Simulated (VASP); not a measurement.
# LaS (Fm-3m) in VASP: single point with PBEsol

Aim: the single point of LaS with PBEsol.

Program: VASP 6.6.1. These are calculated values, not measurements. Logs are shortened: lines on timing, memory, paths and dates and some standing lists are left out, and cuts for length are marked.

**1. The cell of the first run**

Symmetry: Fm-3m, No. 225, cubic system. The conventional cell has a = 5.854 Å, b = 5.854 Å, c = 5.854 Å, α = 90.00°, β = 90.00°, γ = 90.00°. Within 3.9 Å of La (site symmetry m-3m) lie 6 S at 2.93 Å. S (site symmetry m-3m) has 6 La at 2.93 Å within 3.9 Å.

**2. Single point, PBEsol**

The input, INCAR:

```
ALGO = Normal ; EDIFF = 1E-6
ENCUT = 500 ; GGA = PS
GGA_COMPAT = F ; ISIF = 2
ISMEAR = 1 ; LASPH = T
LCHARG = F ; LMAXMIX = 6
LREAL = F ; LWAVE = F
NBANDS = 16 ; NELM = 200
PREC = Accurate ; SIGMA = 0.1
```

The input, KPOINTS:

```
k-points
0
Gamma
  10 10 10
```

The input, POSCAR:

```
LaS
1.0
    0.0000000000      2.9270000000      2.9270000000
    2.9270000000      0.0000000000      2.9270000000
    2.9270000000      2.9270000000      0.0000000000
La S
1 1
Direct
    0.0000000000      0.0000000000      0.0000000000
    0.5000000000      0.5000000000      0.5000000000
```

Potentials or basis: VASP PAW PBE potentials, release 64 (La, S).

Run with:

```console
cat potpaw_PBE.64/La/POTCAR potpaw_PBE.64/S/POTCAR > POTCAR
mpirun -np 1 vasp_std > vasp.out
```

OUTCAR:

```text
EDIFF = 1E-6
   ENCUT = 500
   GGA = PS
   ISIF = 2
   ISMEAR = 1
   LASPH = T
   LREAL = F
   NELM = 200
   PREC = Accurate

 ion  position               nearest neighbor table
   1  0.000  0.000  0.000-   2 2.93   2 2.93   2 2.93   2 2.93   2 2.93   2 2.93
   2  0.500  0.500  0.500-   1 2.93   1 2.93   1 2.93   1 2.93   1 2.93   1 2.93

  LATTYP: Found a face centered cubic cell.
 ALAT       =     5.8540000000

  Lattice vectors:

 A1 = (   0.0000000000,   2.9270000000,   2.9270000000)
 A2 = (   2.9270000000,   0.0000000000,   2.9270000000)
 A3 = (   2.9270000000,   2.9270000000,   0.0000000000)

Analysis of symmetry for initial positions (statically):
=====================================================================
 Subroutine PRICEL returns:
 Original cell was already a primitive cell.

 Routine SETGRP: Setting up the symmetry group for a
 face centered cubic supercell.

 Subroutine GETGRP returns: Found 48 space group operations
 (whereof 48 operations were pure point group operations)
 out of a pool of 48 trial point group operations.

The static configuration has the point symmetry O_h .

Analysis of symmetry for dynamics (positions and initial velocities):
=====================================================================
 Subroutine PRICEL returns:
 Original cell was already a primitive cell.

 Routine SETGRP: Setting up the symmetry group for a
 face centered cubic supercell.

 Subroutine GETGRP returns: Found 48 space group operations
 (whereof 48 operations were pure point group operations)
 out of a pool of 48 trial point group operations.

The dynamic configuration has the point symmetry O_h .

 Subroutine INISYM returns: Found 48 space group operations
 (whereof 48 operations are pure point group operations),
 and found     1 'primitive' translations

----------------------------------------------------------------------------------------

                                     Primitive cell

  volume of cell :      50.1531

  direct lattice vectors                    reciprocal lattice vectors
     0.000000000  2.927000000  2.927000000    -0.170823369  0.170823369  0.170823369
     2.927000000  0.000000000  2.927000000     0.170823369 -0.170823369  0.170823369
     2.927000000  2.927000000  0.000000000     0.170823369  0.170823369 -0.170823369

  length of vectors
     4.139403097  4.139403097  4.139403097     0.295874754  0.295874754  0.295874754

  position of ions in fractional coordinates (direct lattice)
     0.000000000  0.000000000  0.000000000
     0.500000000  0.500000000  0.500000000

  ion indices of the primitive-cell ions
   primitive index   ion index
                 1           1
                 2           2

----------------------------------------------------------------------------------------

 KPOINTS: k-points

Automatic generation of k-mesh.
 Grid dimensions read from file:
 generate k-points for:   10   10   10

 Generating k-lattice:

  Cartesian coordinates                     Fractional coordinates (reciprocal lattice)
    -0.017082337  0.017082337  0.017082337     0.100000000  0.000000000  0.000000000
     0.017082337 -0.017082337  0.017082337     0.000000000  0.100000000  0.000000000
     0.017082337  0.017082337 -0.017082337     0.000000000  0.000000000  0.100000000

  Length of vectors
     0.029587475  0.029587475  0.029587475

  Shift w.r.t. Gamma in fractional coordinates (k-lattice)
     0.000000000  0.000000000  0.000000000

 Subroutine IBZKPT returns following result:
 ===========================================

 Found     47 irreducible k-points:

 Following reciprocal coordinates:
            Coordinates               Weight
  0.000000  0.000000  0.000000      1.000000
  0.100000  0.000000  0.000000      8.000000
  0.200000  0.000000  0.000000      8.000000
  0.300000  0.000000  0.000000      8.000000
  0.400000  0.000000  0.000000      8.000000
  0.500000  0.000000  0.000000      4.000000
[... 16 lines left out ...]
  0.300000  0.300000  0.000000      6.000000
  0.400000  0.300000  0.000000     24.000000
 [... further k-points ...]
   k-points           NKPTS =     47   k-points in BZ     NKDIM =     47   number of bands    NBANDS=     16
   number of dos      NEDOS =    301   number of ions     NIONS =      2
   total plane-waves  NPLWV =  27000
   dimension x,y,z NGX =    30 NGY =   30 NGZ =   30
   dimension x,y,z NGXF=    60 NGYF=   60 NGZF=   60
   ions per type =               1   1
   NGX,Y,Z   is equivalent  to a cutoff of  12.05, 12.05, 12.05 a.u.
   NGXF,Y,Z  is equivalent  to a cutoff of  24.10, 24.10, 24.10 a.u.
 SYSTEM =  unknown system
   PREC   = accura    normal or accurate (medium, high low for compatibility)
   ISTART =      0    job   : 0-new  1-cont  2-samecut
   ICHARG =      2    charge: 1-file 2-atom 10-const
   ISPIN  =      1    spin polarized calculation?
   LNONCOLLINEAR =      F non collinear calculations
   LSORBIT =      F    spin-orbit coupling
   LASPH  =      T    aspherical Exc in radial PAW
   ENCUT  =  500.0 eV  36.75 Ry    6.06 a.u.   7.55  7.55  7.55*2*pi/ulx,y,z
   NELM   =    200;   NELMIN=  2; NELMDL= -5     # of ELM steps
   EDIFF  = 0.1E-05   stopping-criterion for ELM
   LREAL  =      F    real-space projection
   EDIFFG = 0.1E-04   stopping-criterion for IOM
   NSW    =      0    number of steps for IOM
   IBRION =     -1    ionic relax: 0-MD 1-quasi-New 2-CG
   NFREE  =      0    steps in history (QN), initial steepest desc. (CG)
   ISIF   =      2    stress and relaxation
   ISYM   =      2    0-nonsym 1-usesym 2-fastsym
   POTIM  = 0.5000    time-step for ionic-motion
   TEBEG  =    0.0;   TEEND  =   0.0 temperature during run
   PSTRESS=    0.0 pullay stress
   NELECT =      17.0000    total number of electrons
   NUPDOWN=      -1.0000    fix difference up-down
   EMIN   =  10.00;   EMAX   =-10.00  energy-range for DOS
   EFERMI =   0.00;   METHOD = LEGACY
   ISMEAR =     1;   SIGMA  =   0.10  broadening in eV -4-tet -1-fermi 0-gaus
   EFERMI_NEDOS =   21; number of points for ismear=-14 and -15
   IALGO  =     38    algorithm
   IMIX   =      4    mixing-type and parameters
     AMIX     =   0.40;   BMIX     =  1.00
     AMIX_MAG =   1.60;   BMIX_MAG =  1.00
  volume/ion in A,a.u.               =      25.08       169.23
  Fermi-wavevector in a.u.,A,eV,Ry     =   1.141454  2.157035 17.727265  1.302917
  Thomas-Fermi vector in A             =   2.278154
   LORBIT       =      0    0 simple, 1 ext, 2 COOP (PROOUT), +10 PAW based schemes
   GGA     = PS    functional components
   LHFCALC =     F    Hartree Fock is set to
   AEXX    =    0.0000 exact exchange contribution
   IVDW    =     0    specifies the selected vdW correction
   LEPSILON=     F    determine dielectric tensor
   LRPA    =     F    only Hartree local field effects (RPA)
 non-spin polarized calculation
 Methfessel and Paxton  Order N= 1 SIGMA  =   0.10
  energy-cutoff  :      500.00
  volume of cell :       50.15
 maximum number of plane-waves:      1295
   NGX = 15   NGY = 15   NGZ = 15

 number of electron      16.9999997 magnetization

 Free energy of the ion-electron system (eV)
  ---------------------------------------------------
  ext. energy  EPLUGINS =         0.00000000
  ---------------------------------------------------
  free energy    TOTEN  =       -14.18902800 eV

  energy without entropy =      -14.19087125  energy(sigma->0) =      -14.18964242

 E-fermi :   8.8085     XC(G=0): -10.2412

 val. band max:        8.7968882360   @ k =  -0.1000   0.1000   0.0000
 cond. band min:       8.8886919621   @ k =  -0.3000   0.4000   0.1000
 fundamental gap:      0.0918037261
 Fermi energy:         8.8085495606

 k-point     1 :       0.0000    0.0000    0.0000
  band No.  band energies     occupation
      1     -24.2431      2.00000
      2      -7.7546      2.00000
      3      -7.7546      2.00000
      4      -7.7546      2.00000
      5      -5.0857      2.00000
      6       5.5476      2.00000
[... 8 lines left out ...]
     15      10.2385     -0.00000
     16      10.9256      0.00000

 k-point     2 :       0.1000    0.0000    0.0000
  band No.  band energies     occupation
      1     -24.2358      2.00000
      2      -7.9230      2.00000
      3      -7.7603      2.00000
      4      -7.7603      2.00000
      5      -4.8929      2.00000
      6       5.1977      2.00000
[... 8 lines left out ...]
     15      10.6455     -0.00000
     16      10.9273      0.00000

 k-point     3 :       0.2000    0.0000    0.0000
  band No.  band energies     occupation
      1     -24.2164      2.00000
      2      -8.2883      2.00000
      3      -7.7751      2.00000
      4      -7.7751      2.00000
      5      -4.4604      2.00000
      6       4.4567      2.00000
[... 8 lines left out ...]
     15      10.9311      0.00000
     16      11.0550      0.00000

 k-point     4 :       0.3000    0.0000    0.0000
  band No.  band energies     occupation
      1     -24.1923      2.00000
      2      -8.6534      2.00000
      3      -7.7932      2.00000
      4      -7.7932      2.00000
      5      -4.0042      2.00000
      6       3.7204      2.00000
[... 8 lines left out ...]
     15      10.9362      0.00000
     16      11.2813      0.00000
[... 324 lines left out ...]
 k-point    22 :      -0.2000    0.2000    0.0000
  band No.  band energies     occupation
      1     -24.1842      2.00000
      2      -8.5894      2.00000
      3      -7.9713      2.00000
      4      -7.7786      2.00000
      5      -4.0464      2.00000
      6       3.6225      2.00000
[... 8 lines left out ...]
     15      10.8950      0.00000
     16      11.2657      0.00000

 k-point    23 :       0.3000    0.3000    0.0000
  band No.  band energies     occupation
      1     -24.1766      2.00000
      2      -8.4241      2.00000
      3      -7.9394      2.00000
      4      -7.9394      2.00000
      5      -4.5026      2.00000
      6       3.9792      2.00000
[... 8 lines left out ...]
     15      11.0848      0.00000
     16      11.1393      0.00000

 k-point    24 :       0.4000    0.3000    0.0000
  band No.  band energies     occupation
      1     -24.1614      2.00000
      2      -8.4986      2.00000
      3      -7.9984      2.00000
      4      -7.9665      2.00000
      5      -4.5430      2.00000
      6       4.2417      2.00000
[... 8 lines left out ...]
     15      10.9680      0.00000
     16      11.1590      0.00000

 [... further k-points ...]

------------------------ aborting loop because EDIFF is reached ----------------------------------------

  FORCE on cell =-STRESS in cart. coord.  units (eV):
  Direction    XX          YY          ZZ          XY          YZ          ZX
  --------------------------------------------------------------------------------------
  -------------------------------------------------------------------------------------
  Total       -0.6983950     -0.6983950     -0.6983950      0.0000000      0.0000000      0.0000000
  in kB      -22.3107163    -22.3107163    -22.3107163      0.0000000      0.0000000      0.0000000
  external PRESSURE =     -22.3107163 kB  Pullay stress =       0.0000000 kB

 VOLUME and BASIS-vectors are now :
 -----------------------------------------------------------------------------
  energy-cutoff  :      500.00
  volume of cell :       50.15
      direct lattice vectors                 reciprocal lattice vectors
     0.000000000  2.927000000  2.927000000    -0.170823369  0.170823369  0.170823369
     2.927000000  0.000000000  2.927000000     0.170823369 -0.170823369  0.170823369
     2.927000000  2.927000000  0.000000000     0.170823369  0.170823369 -0.170823369

 POSITION                                       TOTAL-FORCE (eV/Angst)
 -----------------------------------------------------------------------------------
      0.00000      0.00000      0.00000        -0.000000      0.000000      0.000000
      2.92700      2.92700      2.92700         0.000000     -0.000000     -0.000000
 -----------------------------------------------------------------------------------
    total drift:                               -0.000000      0.000000      0.000000

  FREE ENERGIE OF THE ION-ELECTRON SYSTEM (eV)
  ---------------------------------------------------
  free  energy   TOTEN  =       -14.1890279987 eV

  energy  without entropy=      -14.1908712488  energy(sigma->0) =      -14.18964242
```

Wall time 41 s (1 thread of AMD EPYC 7R43 (Zen 3), shared host); peak memory 0.17 GiB.

What came out:

```yaml
Free_energy: -14.1890 eV
Pressure: -2.2 GPa
Band_gap_on_the_k_mesh: zero (an odd number of electrons rules out a gap without spin polarisation)
```

Caveat: the PAW data sets were made with another functional, which shifts forces and pressure a little; spin-orbit coupling is left out, which moves the levels of the heavy elements.
